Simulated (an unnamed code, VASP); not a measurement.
**Two plane-wave programs on CsTiS2**

INCAR

```
  PREC = Accurate
  ENCUT = 520
  EDIFF = 1E-7
  ISMEAR = -1
  SIGMA = 0.05
  LREAL = False
  LASPH = True
  NELM = 60
  ALGO = Normal
  ISIF = 2
  LWAVE = False
  LCHARG = False
  GGA = PE
  NBANDS = 24
```

File KPOINTS:

```
regular mesh
0
Gamma
  8 8 8
```

Contents of POSCAR:

```
CsTiS2
1.0
    1.8774279891      1.0839335549      8.0175233915
   -1.8774279891      1.0839335549      8.0175233915
    0.0000000000     -2.1678671098      8.0175233915
Cs Ti S
1 1 2
Direct
    0.8331600000      0.8331600000      0.8331600000
    0.0024786700      0.0024786700      0.0024786700
    0.3918236700      0.3918236700      0.3918236700
    0.6125373300      0.6125373300      0.6125373300
```

Contents of input.yaml:

```yaml
crystal:
  lattice:
    - [1.8774279891, 1.0839335549, 8.0175233915]
    - [-1.8774279891, 1.0839335549, 8.0175233915]
    - [0.0, -2.1678671098, 8.0175233915]
  atoms:
    - { symbol: Cs, position: [0.83316, 0.83316, 0.83316] }
    - { symbol: Ti, position: [0.00247867, 0.00247867, 0.00247867] }
    - { symbol: S, position: [0.39182367, 0.39182367, 0.39182367] }
    - { symbol: S, position: [0.61253733, 0.61253733, 0.61253733] }
hamiltonian:
  xc: pbe
  pseudopotentials: { kind: paw }
kpoints:
  mp_grid: { grid: [8, 8, 8] }
scf:
  occupations: { method: fermi_dirac, width: 0.05 }
output:
  forces: true
  stress: true
  eigenvalues: true
```

Change from the starting cell: volume scaled by 1.02.

Alike in both runs: task single point; functional PBE; k mesh 8 × 8 × 8; occupations fermi-dirac, width 0.05 eV; no spin polarisation.

```csv
,VASP,unnamed code
version,VASP 6.6.1,unnamed code
potentials or method,"VASP PAW PBE potentials, release 64 (Cs_sv, Ti_sv, S)",unnamed-code PAW
plane-wave cutoff (eV),520,420
valence electrons in the cell,33,33
```

VASP gave:

- gap on the k mesh at the Fermi level (eV): none
- pressure (GPa): -1.9
- largest component of the traceless stress (GPa): 0.79
- rms of the force components (eV/Å): 0.021

Problem. Which values does the unnamed code return?

Solution. gap on the k mesh at the Fermi level (eV): none; pressure (GPa): -2.0; largest component of the traceless stress (GPa): 0.79; rms of the force components (eV/Å): 0.019.

Atom by atom the forces differ by 0.003 eV/Å (rms over components). A gap of «none» marks a metal or a gap that the smearing closes. With one functional, cell and mesh, what is left measures potentials, basis and numerics.

Spin-orbit coupling is left out, which matters for the levels of Cs.

How long it took:

|  | VASP | unnamed code |
| --- | --- | --- |
| wall time | not given | 5.1 s |
| run on | 1 core | 2 threads |
| processor | Intel Xeon Platinum 8375C (Ice Lake) | Arm Neoverse V2 |
| launch command | `mpirun -np 1 vasp_std > vasp.out` | `dft run input.yaml --threads 2 --pin off --max-ram 5120MiB --backend cpu --events-out ev --progress --plain --runs-dir out` |

Each run was timed once on a host shared with other jobs, which can slow it. A time includes anything else that the run computed. The unnamed code was a development build. These times show the scale of the cost.
